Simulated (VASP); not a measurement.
# CoSi: structure and properties in VASP, part 7 of 8

How well does PBE + D3(BJ) + U reproduce what experiment finds for CoSi? The cell is relaxed first, and properties follow on it. The start is a cell from a database of measured crystal structures.

VASP 6.6.1; PBE with D3(BJ), DFT+U (Co d 5 eV), spin-polarised from a ferromagnetic start; plane waves and PAW (Co, Si).

Still holding for the runs below: The magnetic state follows from one typed start and may not be the lowest. The k-mesh is coarse for a metal. A U on the itinerant d states of such a compound is hard to justify; it moves the bands at the Fermi level and favours large moments.

So far. Step 5 (Bands along the symmetry lines (PBE + D3(BJ) + U)): Spin up: of the bands kept, 3 cross the Fermi level on this path. Spin down: The path shows an indirect gap of 1.68 eV (valence top between Γ and R, conduction bottom between Γ and X). The least direct gap is 1.72 eV. Step 6 (Total and projected DOS (PBE + D3(BJ) + U)): The finer mesh and the other smearing move the Fermi level by -0.12 eV from the 5×5×5 run, one measure of the sampling error in the zero of the bands above.

The database entry behind the starting cell differs from later determinations by our own check (0.1 to 0.3 % short, probably kX units), so it need not match the best structure at ambient conditions.

### Step 7. Field gradients at the nuclei (PBE + D3(BJ) + U)

Field gradients probe how far the charge around each nucleus departs from cubic symmetry; LASPH keeps the non-spherical terms inside the spheres.

File INCAR:

```
SYSTEM = CoSi
PREC = Accurate
ENCUT = 400
EDIFF = 1E-07
NELM = 100
ISMEAR = 0
SIGMA = 0.05
LREAL = .FALSE.
ALGO = Normal
GGA = PE
IVDW = 12
NBANDS = 41
ISPIN = 2
MAGMOM = 1.128 1.128 1.128 1.128 -0.026 -0.026 -0.026 -0.026
LDAU = .TRUE.
LDAUTYPE = 2
LDAUL = 2 -1
LDAUU = 5 0
LDAUJ = 0 0
LDAUPRINT = 1
LASPH = .TRUE.
LMAXMIX = 4
LORBIT = 11
LWAVE = .FALSE.
LCHARG = .FALSE.
KPAR = 4
LEFG = .TRUE.
```

File POSCAR:

```
CoSi
1.0
    4.3984237594      0.0000000000      0.0000000000
    0.0000000000      4.3984237594      0.0000000000
    0.0000000000      0.0000000000      4.3984237594
Co Si
4 4
Direct
    0.1400591412      0.1400591412      0.1400591412
    0.3599408588      0.8599408588      0.6400591412
    0.6400591412      0.3599408588      0.8599408588
    0.8599408588      0.6400591412      0.3599408588
    0.8440961369      0.8440961369      0.8440961369
    0.6559038631      0.1559038631      0.3440961369
    0.3440961369      0.6559038631      0.1559038631
    0.1559038631      0.3440961369      0.6559038631
```

File KPOINTS:

```
Automatic mesh
0
Gamma
5 5 5
0 0 0
```

Potentials, in the order of the species: Co and Si (PBE family, release 64).

The run is started by

```console
> mpirun -np 4 vasp_std
```

The program printed:

```text
[... set-up lines as in an earlier step ...]
 entering main loop
       N       E                     dE             d eps       ncg     rms          rms(c)
DAV:   1     0.331372966062E+03    0.33137E+03   -0.17997E+04  1804   0.120E+03
DAV:   2    -0.132574012615E+02   -0.34463E+03   -0.32210E+03  1807   0.293E+02
DAV:   3    -0.392670950479E+02   -0.26010E+02   -0.24694E+02  2069   0.994E+01
DAV:   4    -0.399380267095E+02   -0.67093E+00   -0.66848E+00  2072   0.154E+01
DAV:   5    -0.399594009677E+02   -0.21374E-01   -0.21366E-01  2285   0.248E+00    0.269E+01
DAV:   6    -0.423468407062E+02   -0.23874E+01   -0.36695E+01  2064   0.892E+01    0.184E+01
DAV:   7    -0.373567805153E+02    0.49901E+01   -0.18810E+01  2052   0.672E+01    0.825E+00
DAV:   8    -0.374684560682E+02   -0.11168E+00   -0.12369E+00  2484   0.892E+00    0.466E+00
DAV:   9    -0.375337014987E+02   -0.65245E-01   -0.17291E-01  2510   0.486E+00    0.267E+00
DAV:  10    -0.376474630406E+02   -0.11376E+00   -0.79986E-02  2821   0.324E+00    0.275E+00
DAV:  11    -0.375984745564E+02    0.48988E-01   -0.23616E-02  2314   0.199E+00    0.281E+00
DAV:  12    -0.376326011271E+02   -0.34127E-01   -0.23097E-03  2503   0.977E-01    0.283E+00
DAV:  13    -0.378078263709E+02   -0.17523E+00   -0.17616E-01  2894   0.727E+00    0.146E+00
DAV:  14    -0.378209710214E+02   -0.13145E-01   -0.10973E-01  2796   0.339E+00    0.124E+00
DAV:  15    -0.378262091190E+02   -0.52381E-02   -0.37641E-02  2708   0.358E+00    0.681E-01
DAV:  16    -0.378420744589E+02   -0.15865E-01   -0.10041E-02  2804   0.166E+00    0.193E-01
DAV:  17    -0.378434504761E+02   -0.13760E-02   -0.36926E-03  2442   0.584E-01    0.108E-01
DAV:  18    -0.378436242069E+02   -0.17373E-03   -0.71709E-04  2775   0.282E-01    0.116E-01
DAV:  19    -0.378437041671E+02   -0.79960E-04   -0.43483E-04  2559   0.355E-01    0.761E-02
DAV:  20    -0.378438401202E+02   -0.13595E-03   -0.96632E-05  2728   0.190E-01    0.176E-02
DAV:  21    -0.378438658452E+02   -0.25725E-04   -0.36972E-05  2602   0.573E-02    0.111E-02
DAV:  22    -0.378438961087E+02   -0.30263E-04   -0.24099E-05  2840   0.826E-02    0.861E-03
DAV:  23    -0.378439068286E+02   -0.10720E-04   -0.21885E-05  2455   0.477E-02    0.704E-03
DAV:  24    -0.378439087948E+02   -0.19663E-05   -0.64006E-06  2538   0.303E-02    0.738E-03
DAV:  25    -0.378439106441E+02   -0.18493E-05   -0.35242E-06  2676   0.268E-02    0.268E-03
DAV:  26    -0.378439108023E+02   -0.15814E-06   -0.11482E-06  1454   0.772E-03    0.168E-03
DAV:  27    -0.378439108233E+02   -0.21029E-07   -0.56947E-08   931   0.221E-03
ion   1
     0.0000000    -4.6474298    -4.6474298    -0.0000000    -4.6474298     0.0000000
     0.0000452    -4.6474297    -4.6474297    -0.0000000    -4.6474297     0.0000000
     0.0000623    -4.6474297    -4.6474297    -0.0000000    -4.6474297     0.0000000
     0.0000858    -4.6474296    -4.6474296    -0.0000000    -4.6474296     0.0000000
     0.0001181    -4.6474294    -4.6474294    -0.0000000    -4.6474294     0.0000000

     0.0000000   -22.6253430   -22.6253430    -0.0000000   -22.6253430     0.0000000
     0.0000452   -22.6255686   -22.6255686    -0.0000000   -22.6255686     0.0000000
     0.0000623   -22.6257003   -22.6257003    -0.0000000   -22.6257003     0.0000000
     0.0000858   -22.6259168   -22.6259168    -0.0000000   -22.6259168     0.0000000
     0.0001181   -22.6262708   -22.6262708    -0.0000000   -22.6262708     0.0000000

ion   2
     0.0000000    -4.6474298     4.6474298     0.0000000     4.6474298    -0.0000000
     0.0000452    -4.6474297     4.6474297     0.0000000     4.6474297    -0.0000000
     0.0000623    -4.6474297     4.6474297     0.0000000     4.6474297    -0.0000000
     0.0000858    -4.6474296     4.6474296     0.0000000     4.6474296    -0.0000000
     0.0001181    -4.6474294     4.6474294     0.0000000     4.6474294    -0.0000000

     0.0000000   -22.6253430    22.6253430     0.0000000    22.6253430    -0.0000000
     0.0000452   -22.6255686    22.6255686     0.0000000    22.6255686    -0.0000000
     0.0000623   -22.6257003    22.6257003     0.0000000    22.6257003    -0.0000000
     0.0000858   -22.6259168    22.6259168     0.0000000    22.6259168    -0.0000000
     0.0001181   -22.6262708    22.6262708     0.0000000    22.6262708    -0.0000000

ion   3
     0.0000000     4.6474298    -4.6474298    -0.0000000     4.6474298     0.0000000
     0.0000452     4.6474297    -4.6474297    -0.0000000     4.6474297     0.0000000
     0.0000623     4.6474297    -4.6474297    -0.0000000     4.6474297     0.0000000
     0.0000858     4.6474296    -4.6474296    -0.0000000     4.6474296     0.0000000
     0.0001181     4.6474294    -4.6474294    -0.0000000     4.6474294     0.0000000

     0.0000000    22.6253430   -22.6253430    -0.0000000    22.6253430     0.0000000
     0.0000452    22.6255686   -22.6255686    -0.0000000    22.6255686     0.0000000
     0.0000623    22.6257003   -22.6257003    -0.0000000    22.6257003     0.0000000
     0.0000858    22.6259168   -22.6259168    -0.0000000    22.6259168     0.0000000
     0.0001181    22.6262708   -22.6262708    -0.0000000    22.6262708     0.0000000

ion   4
     0.0000000     4.6474298     4.6474298    -0.0000000    -4.6474298    -0.0000000
     0.0000452     4.6474297     4.6474297    -0.0000000    -4.6474297    -0.0000000
     0.0000623     4.6474297     4.6474297    -0.0000000    -4.6474297    -0.0000000
     0.0000858     4.6474296     4.6474296    -0.0000000    -4.6474296    -0.0000000
     0.0001181     4.6474294     4.6474294    -0.0000000    -4.6474294    -0.0000000

     0.0000000    22.6253430    22.6253430    -0.0000000   -22.6253430    -0.0000000
     0.0000452    22.6255686    22.6255686    -0.0000000   -22.6255686    -0.0000000
     0.0000623    22.6257003    22.6257003    -0.0000000   -22.6257003    -0.0000000
     0.0000858    22.6259168    22.6259168    -0.0000000   -22.6259168    -0.0000000
     0.0001181    22.6262708    22.6262708    -0.0000000   -22.6262708    -0.0000000

ion   5
     0.0000000     0.8413508     0.8413508    -0.0000000     0.8413508    -0.0000000
     0.0000353     0.8413508     0.8413508    -0.0000000     0.8413508    -0.0000000
     0.0000487     0.8413508     0.8413508    -0.0000000     0.8413508    -0.0000000
     0.0000670     0.8413508     0.8413508    -0.0000000     0.8413508    -0.0000000
     0.0000923     0.8413508     0.8413508    -0.0000000     0.8413508    -0.0000000

     0.0000000     9.0498367     9.0498367    -0.0000000     9.0498367    -0.0000000
     0.0000353     9.0498216     9.0498216    -0.0000000     9.0498216    -0.0000000
     0.0000487     9.0498122     9.0498122    -0.0000000     9.0498122    -0.0000000
     0.0000670     9.0497966     9.0497966    -0.0000000     9.0497966    -0.0000000
     0.0000923     9.0497709     9.0497709    -0.0000000     9.0497709    -0.0000000

ion   6
     0.0000000     0.8413508    -0.8413508     0.0000000    -0.8413508    -0.0000000
     0.0000353     0.8413508    -0.8413508     0.0000000    -0.8413508    -0.0000000
     0.0000487     0.8413508    -0.8413508     0.0000000    -0.8413508    -0.0000000
     0.0000670     0.8413508    -0.8413508     0.0000000    -0.8413508    -0.0000000
     0.0000923     0.8413508    -0.8413508     0.0000000    -0.8413508    -0.0000000

     0.0000000     9.0498367    -9.0498367    -0.0000000    -9.0498367    -0.0000000
     0.0000353     9.0498216    -9.0498216    -0.0000000    -9.0498216    -0.0000000
     0.0000487     9.0498122    -9.0498122    -0.0000000    -9.0498122    -0.0000000
     0.0000670     9.0497966    -9.0497966    -0.0000000    -9.0497966    -0.0000000
     0.0000923     9.0497709    -9.0497709    -0.0000000    -9.0497709    -0.0000000

ion   7
     0.0000000    -0.8413508     0.8413508     0.0000000    -0.8413508     0.0000000
     0.0000353    -0.8413508     0.8413508     0.0000000    -0.8413508     0.0000000
     0.0000487    -0.8413508     0.8413508     0.0000000    -0.8413508     0.0000000
     0.0000670    -0.8413508     0.8413508     0.0000000    -0.8413508     0.0000000
     0.0000923    -0.8413508     0.8413508     0.0000000    -0.8413508     0.0000000

     0.0000000    -9.0498367     9.0498367     0.0000000    -9.0498367     0.0000000
     0.0000353    -9.0498216     9.0498216     0.0000000    -9.0498216     0.0000000
     0.0000487    -9.0498122     9.0498122     0.0000000    -9.0498122     0.0000000
     0.0000670    -9.0497966     9.0497966     0.0000000    -9.0497966     0.0000000
     0.0000923    -9.0497709     9.0497709     0.0000000    -9.0497709     0.0000000

ion   8
     0.0000000    -0.8413508    -0.8413508     0.0000000     0.8413508    -0.0000000
     0.0000353    -0.8413508    -0.8413508     0.0000000     0.8413508    -0.0000000
     0.0000487    -0.8413508    -0.8413508     0.0000000     0.8413508    -0.0000000
     0.0000670    -0.8413508    -0.8413508     0.0000000     0.8413508    -0.0000000
     0.0000923    -0.8413508    -0.8413508     0.0000000     0.8413508    -0.0000000

     0.0000000    -9.0498367    -9.0498367    -0.0000000     9.0498367    -0.0000000
     0.0000353    -9.0498216    -9.0498216    -0.0000000     9.0498216    -0.0000000
     0.0000487    -9.0498122    -9.0498122    -0.0000000     9.0498122    -0.0000000
     0.0000670    -9.0497966    -9.0497966    -0.0000000     9.0497966    -0.0000000
     0.0000923    -9.0497709    -9.0497709    -0.0000000     9.0497709    -0.0000000

   1 F= -.41871016E+02 E0= -.41870260E+02  d E =-.151200E-02  mag=     3.9998
```

Wall time 38 s (4 MPI ranks of Intel Xeon Platinum 8259CL at 2.50GHz (Skylake/Cascade Lake), shared host); peak memory 0.87 GiB.

(Continued in part 8 of 8.)

[Lines on the potential files, build, host, timing and source positions are cut from VASP's logs without a mark.]

[Logs are printed without paths, hosts, clocks, repeated set-up lines and the standing remarks that a program may print on its own settings, such as how far it seeks lower states.]

[Hosts, paths, dates, database ids (printed as entryN), source tags and the programs' standing remarks are cut or masked in the printed files.]

[A measured line is paired with the nearest computed mode of its activity, which favours agreement.]

[In band tables of VASP the shares of atoms and orbitals are scaled to a sum of 1 inside the atoms' spheres.]
